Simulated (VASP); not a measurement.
What does VASP with PBE GGA, VASP's PBE PAW potentials (set 64) give for Li (bcc)?

- space group: Im-3m (229)
- cell: a = b = c = 3.4282 Å, α = β = γ = 90.00°
- volume per atom: 20.14 Å³/atom
- band gap (over mesh and band path): none (metal, semimetal or under 0.01 eV)
- Hill bulk modulus: 13.6 GPa
- Hill shear modulus: 6.8 GPa
- Poisson's ratio: 0.287
- density: 0.57 g/cm³
- C11: 17.5 GPa
- C12: 11.7 GPa
- C44: 11.8 GPa
Measured: a 3.449 Å at 0 K (computed value off by -0.6 %), as given by Gábor I. Csonka et al., Physical Review B (2009), arXiv:0903.4037 [low-temperature or extrapolated to 0 K; zero-point anharmonic expansion removed]. Finite-difference elastic constants of metals are sensitive to mesh and smearing; in a metal as soft as Li, the small difference C11 − C12 is especially sensitive, and the shear modulus and Poisson's ratio with it.

The compound is Li in the bcc structure. It was relaxed first, which changed the volume by -5 %. Symmetry was kept, so distortions that lower it aren't found.
